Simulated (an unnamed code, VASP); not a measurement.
## ZnAg in VASP and in the unnamed code

```xyz
2
Lattice="3.1560 0.0000 0.0000 0.0000 3.1560 0.0000 0.0000 0.0000 3.1560" Properties=species:S:1:pos:R:3 pbc="T T T"
Zn    1.5780    1.5780    1.5780
Ag    0.0000    0.0000    0.0000
```

Alike in both runs: task electric field gradients; functional PBE; k mesh 10 × 10 × 10; occupations fermi-dirac, width 0.03 eV; no spin polarisation.

|  | VASP | unnamed code |
| --- | --- | --- |
| version | VASP 6.6.1 | unnamed code |
| potentials or method | VASP PAW PBE potentials, release 64 (Zn, Ag), cutoff 520 eV | all-electron PAW with datasets made for the crystal, scalar-relativistic |

|  | VASP | unnamed code | unnamed code less VASP |
| --- | --- | --- | --- |
| pressure (GPa) | 2.7 | 2.6 | -0.14 |
| Vzz of the field gradient on the site that differs most (V/Å²) | 0.0 | 0.0 | 0.00 |

The unnamed code ran all-electron here, so the differences hold the error of VASP's frozen core and of both bases. The unnamed code warned: «gradients_without_spin_orbit».
